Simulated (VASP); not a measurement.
# C: convergence, stacking-fault energies

C, Fd-3m (no. 227), 14 atoms in the cell. PBE, tilted supercell; PAW potentials C (PBE set). VASP 6.6.1.

Wanted: fault energies within 10 mJ/m².

Slip plane: (111); Slip vector: 1/6<112>.

The series start from k-point spacing (1/Å): 0.4; Cutoff (eV): 500; Layers: 4. Each series keeps the choices made before it, and each single choice may use up half of a tolerance. Times cover all steps of a run.

## k-point spacing (1/Å)

| k-point spacing (1/Å) | Fault energies, largest deviation (mJ/m²) |
|---|---|
| 0.8 | 345 |
| 0.4 | 11 |
| 0.28 (reference) | 0 |

Chosen: 0.28; the next looser run is off by more than half of the tolerance, so convergence isn't shown beyond this value.

## Cutoff (eV)

| Cutoff (eV) | Fault energies, largest deviation (mJ/m²) |
|---|---|
| 320 | 29 |
| 500 | 5 |
| 640 (reference) | 0 |

Chosen: 500, the loosest value from which every tighter one stays within half of the tolerance.

## Layers

| Layers | Fault energies, largest deviation (mJ/m²) |
|---|---|
| 3 | 81 |
| 4 | 43 |
| 7 (reference) | 0 |

Chosen: 7; the next looser run is off by more than half of the tolerance, so convergence isn't shown beyond this value.

## All choices together

| Input | Fault energies, largest deviation (mJ/m²) |
|---|---|
| unrelaxed, coarse mesh (naive) | 1559 |
| chosen settings | 5 |
| reference settings throughout | 0 |

The chosen settings stay within the tolerance of the reference run, but the reference itself isn't shown to be converged in: k-point spacing (1/Å), Layers.

Values of the reference run: Fault energies: 0, 3463, 5420, 3610, 272.3 mJ/m².

## The input

INCAR.step1:
```
SYSTEM = C
ALGO = Normal
EDIFF = 1E-7
EDIFFG = -0.005
ENCUT = 600
IBRION = 2
ISIF = 3
ISMEAR = 0
KPAR = 4
LASPH = .True.
LCHARG = .False.
LREAL = .False.
LWAVE = .False.
NELM = 100
NSW = 30
PREC = Accurate
SIGMA = 0.05
```

INCAR.step2:
```
SYSTEM = C
ALGO = Normal
EDIFF = 1E-6
ENCUT = 500
ISMEAR = 0
KPAR = 4
LASPH = .True.
LCHARG = .False.
LREAL = .False.
LWAVE = .False.
NCORE = 1
NELM = 100
PREC = Accurate
SIGMA = 0.05
```

INCAR.step3, as INCAR.step2 but for:
```
+ EDIFFG = -0.02
+ IBRION = 2
+ NSW = 20
```

KPOINTS.step1:
```
k-points
0
Gamma
  11 11 11
```

KPOINTS.step2:
```
Automatic mesh
0
Gamma
  11 11 2
  0 0 0
```

POSCAR.step1:
```
C
1.0
    0.0000000000      1.7833700000      1.7833700000
    1.7833700000      0.0000000000      1.7833700000
    1.7833700000      1.7833700000      0.0000000000
C
2
Direct
    0.2500000000      0.2500000000      0.2500000000
    0.0000000000      0.0000000000      0.0000000000
```

POSCAR.step2:
```
C
1.0
    1.7857859314     -1.7857859314      0.0000000000
    0.0000000000      1.7857859314     -1.7857859314
    8.9289296572      8.9289296572      7.1431437258
C
14
Direct
    0.5714285710      0.1428571430      0.0178592860
    0.5357142860      0.0714285710      0.1250021430
    0.8571428570      0.7142857140      0.1607164290
    0.8214285710      0.6428571430      0.2678592860
    0.1428571430      0.2857142860      0.3035735710
    0.1071428570      0.2142857140      0.4107164290
    0.4285714290      0.8571428570      0.4464307140
    0.3928571430      0.7857142860      0.5535735710
    0.7142857140      0.4285714290      0.5892878570
    0.6785714290      0.3571428570      0.6964307140
    0.0000000000      0.0000000000      0.7321450000
    0.9642857140      0.9285714290      0.8392878570
    0.2857142860      0.5714285710      0.8750021430
    0.2500000000      0.5000000000      0.9821450000
```

POSCAR.step3:
```
C
1.0
    1.7857859314     -1.7857859314      0.0000000000
    0.0000000000      1.7857859314     -1.7857859314
    8.6312986686      9.0777451515      7.2919592201
C
14
Selective dynamics
Direct
    0.5744051190      0.1443454170      0.0178592860  F F T
    0.5565479760      0.0818454170      0.1250021430  F F T
    0.8839289290      0.7276787500      0.1607164290  F F T
    0.8660717860      0.6651787500      0.2678592860  F F T
    0.1934527380      0.3110120830      0.3035735710  F F T
    0.1755955950      0.2485120830      0.4107164290  F F T
    0.5029765480      0.8943454170      0.4464307140  F F T
    0.4851194050      0.8318454170      0.5535735710  F F T
    0.8125003570      0.4776787500      0.5892878570  F F T
    0.7946432140      0.4151787500      0.6964307140  F F T
    0.1220241670      0.0610120830      0.7321450000  F F T
    0.1041670240      0.9985120830      0.8392878570  F F T
    0.4315479760      0.6443454170      0.8750021430  F F T
    0.4136908330      0.5818454170      0.9821450000  F F T
```

POSCAR.step4:
```
C
1.0
    1.7857859314     -1.7857859314      0.0000000000
    0.0000000000      1.7857859314     -1.7857859314
    8.3336676801      9.2265606458      7.4407747144
C
14
Selective dynamics
Direct
    0.5773816670      0.1458336900      0.0178592860  F F T
    0.5773816670      0.0922622620      0.1250021430  F F T
    0.9107150000      0.7410717860      0.1607164290  F F T
    0.9107150000      0.6875003570      0.2678592860  F F T
    0.2440483330      0.3363098810      0.3035735710  F F T
    0.2440483330      0.2827384520      0.4107164290  F F T
    0.5773816670      0.9315479760      0.4464307140  F F T
    0.5773816670      0.8779765480      0.5535735710  F F T
    0.9107150000      0.5267860710      0.5892878570  F F T
    0.9107150000      0.4732146430      0.6964307140  F F T
    0.2440483330      0.1220241670      0.7321450000  F F T
    0.2440483330      0.0684527380      0.8392878570  F F T
    0.5773816670      0.7172622620      0.8750021430  F F T
    0.5773816670      0.6636908330      0.9821450000  F F T
```

POSCAR.step5:
```
C
1.0
    1.7857859314     -1.7857859314      0.0000000000
    0.0000000000      1.7857859314     -1.7857859314
    8.0360366915      9.3753761401      7.5895902086
C
14
Selective dynamics
Direct
    0.5803582140      0.1473219640      0.0178592860  F F T
    0.5982153570      0.1026791070      0.1250021430  F F T
    0.9375010710      0.7544648210      0.1607164290  F F T
    0.9553582140      0.7098219640      0.2678592860  F F T
    0.2946439290      0.3616076790      0.3035735710  F F T
    0.3125010710      0.3169648210      0.4107164290  F F T
    0.6517867860      0.9687505360      0.4464307140  F F T
    0.6696439290      0.9241076790      0.5535735710  F F T
    0.0089296430      0.5758933930      0.5892878570  F F T
    0.0267867860      0.5312505360      0.6964307140  F F T
    0.3660725000      0.1830362500      0.7321450000  F F T
    0.3839296430      0.1383933930      0.8392878570  F F T
    0.7232153570      0.7901791070      0.8750021430  F F T
    0.7410725000      0.7455362500      0.9821450000  F F T
```

POSCAR.step6:
```
C
1.0
    1.7857859314     -1.7857859314      0.0000000000
    0.0000000000      1.7857859314     -1.7857859314
    7.7384057029      9.5241916344      7.7384057029
C
14
Selective dynamics
Direct
    0.5833347620      0.1488102380      0.0178592860  F F T
    0.6190490480      0.1130959520      0.1250021430  F F T
    0.9642871430      0.7678578570      0.1607164290  F F T
    0.0000014290      0.7321435710      0.2678592860  F F T
    0.3452395240      0.3869054760      0.3035735710  F F T
    0.3809538100      0.3511911900      0.4107164290  F F T
    0.7261919050      0.0059530950      0.4464307140  F F T
    0.7619061900      0.9702388100      0.5535735710  F F T
    0.1071442860      0.6250007140      0.5892878570  F F T
    0.1428585710      0.5892864290      0.6964307140  F F T
    0.4880966670      0.2440483330      0.7321450000  F F T
    0.5238109520      0.2083340480      0.8392878570  F F T
    0.8690490480      0.8630959520      0.8750021430  F F T
    0.9047633330      0.8273816670      0.9821450000  F F T
```

Commands (each step's output is kept before the next begins):
```
cat potpaw_PBE.64/C/POTCAR > POTCAR
cp INCAR.step1 INCAR
cp KPOINTS.step1 KPOINTS
cp POSCAR.step1 POSCAR
mpirun -np 4 vasp_std > vasp.out
rm WAVECAR CHG
cp INCAR.step2 INCAR
cp KPOINTS.step2 KPOINTS
cp POSCAR.step2 POSCAR
mpirun -np 4 vasp_std > vasp.out
rm WAVECAR CHG
cp INCAR.step3 INCAR
cp POSCAR.step3 POSCAR
mpirun -np 4 vasp_std > vasp.out
rm WAVECAR CHG
cp POSCAR.step4 POSCAR
mpirun -np 4 vasp_std > vasp.out
rm WAVECAR CHG
cp POSCAR.step5 POSCAR
mpirun -np 4 vasp_std > vasp.out
rm WAVECAR CHG
cp POSCAR.step6 POSCAR
mpirun -np 4 vasp_std > vasp.out
```

Limits: the atoms relax along the third lattice vector alone, which leans a little with the slip; energies under about 10 mJ/m² aren't resolved.

The chosen input took VASP 6.6.1 833 s on 4 cores (Intel Xeon 6975P-C (Granite Rapids)), a shared host.

## An input that fails: tetrahedra on too few k points

VASP's message: IBZKPT: tetrahedron method fails for NKPT<4. NKPT = 1.

Changes against the starting input:
```
(step 2)
- ISMEAR = 0
+ ISMEAR = -5
(KPOINTS.step2)
-  8 8 2
+  1 1 1
```
